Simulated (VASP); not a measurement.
**BaAlGeH (strained database structure): one PBE single-point calculation in two programs**

```
Ba Al Ge H
1.0
     4.30389    0.00000    0.00000
    -2.15194    3.72728    0.00000
     0.00000    0.00000    5.26033
Ba Al Ge H
1 1 1 1
Cartesian
  0.0000 2.4849 0.5346
  0.0000 0.0000 3.3746
  2.1519 1.2424 2.9162
  0.0000 0.0000 5.0945
```

The two codes use different PAW datasets and cutoffs. VASP's cell holds 28 valence electrons and the unnamed code's 28. The unnamed code's stress includes a Pulay correction; VASP's doesn't.

Cutoffs: 520 eV in VASP, 420 eV in the unnamed code. k meshes: 12×12×6 and 12×12×6.

|  | VASP | unnamed code |
| --- | --- | --- |
| gap between bands v and c | 0.75 eV | 0.77 eV |
| least direct gap | 1.24 eV | 1.23 eV |
| pressure | 2.2 GPa | 1.8 GPa |
| largest force | 0.11 eV/Å | 0.13 eV/Å |

Band v is the last that the valence electrons fill when counted band by band, and c is the next. Levels in eV from the top of v, the unnamed code:

```
point    v−1      v     c   c+1
    Γ  -0.34  -0.34  1.30  3.33
    M  -1.07  -0.52  0.81  2.41
    K  -2.73  -0.77  1.32  2.89
    A   0.00   0.00  1.52  2.06
    L  -1.54  -0.77  1.74  3.46
    H  -2.24  -0.41  3.16  3.76
```

VASP:

| point | v−1 | v | c | c+1 |
| --- | --- | --- | --- | --- |
| Γ | -0.39 | -0.39 | 1.28 | 3.37 |
| M | -1.10 | -0.57 | 0.79 | 2.37 |
| K | -2.76 | -0.81 | 1.29 | 2.86 |
| A | -0.02 | -0.02 | 1.48 | 2.01 |
| L | -1.60 | -0.83 | 1.73 | 3.40 |
| H | -2.30 | -0.47 | 3.14 | 3.69 |

Forces (eV/Å), VASP:

```
atom     Fx     Fy      Fz
  Ba  0.000  0.000  -0.010
  Al  0.000  0.000  -0.077
  Ge  0.000  0.000  -0.021
   H  0.000  0.000   0.108
```

unnamed code:

```
atom     Fx     Fy      Fz
  Ba  0.000  0.000  -0.010
  Al  0.000  0.000  -0.068
  Ge  0.000  0.000  -0.052
   H  0.000  0.000   0.130
```

Timing: the PBE single point behind this (4 atoms in its input) took 1.9 min (wall time) on one MPI rank of Intel Xeon Platinum 8488C. Command: `mpirun -np 1 vasp_std`. The host was shared with other jobs, which can slow a run.
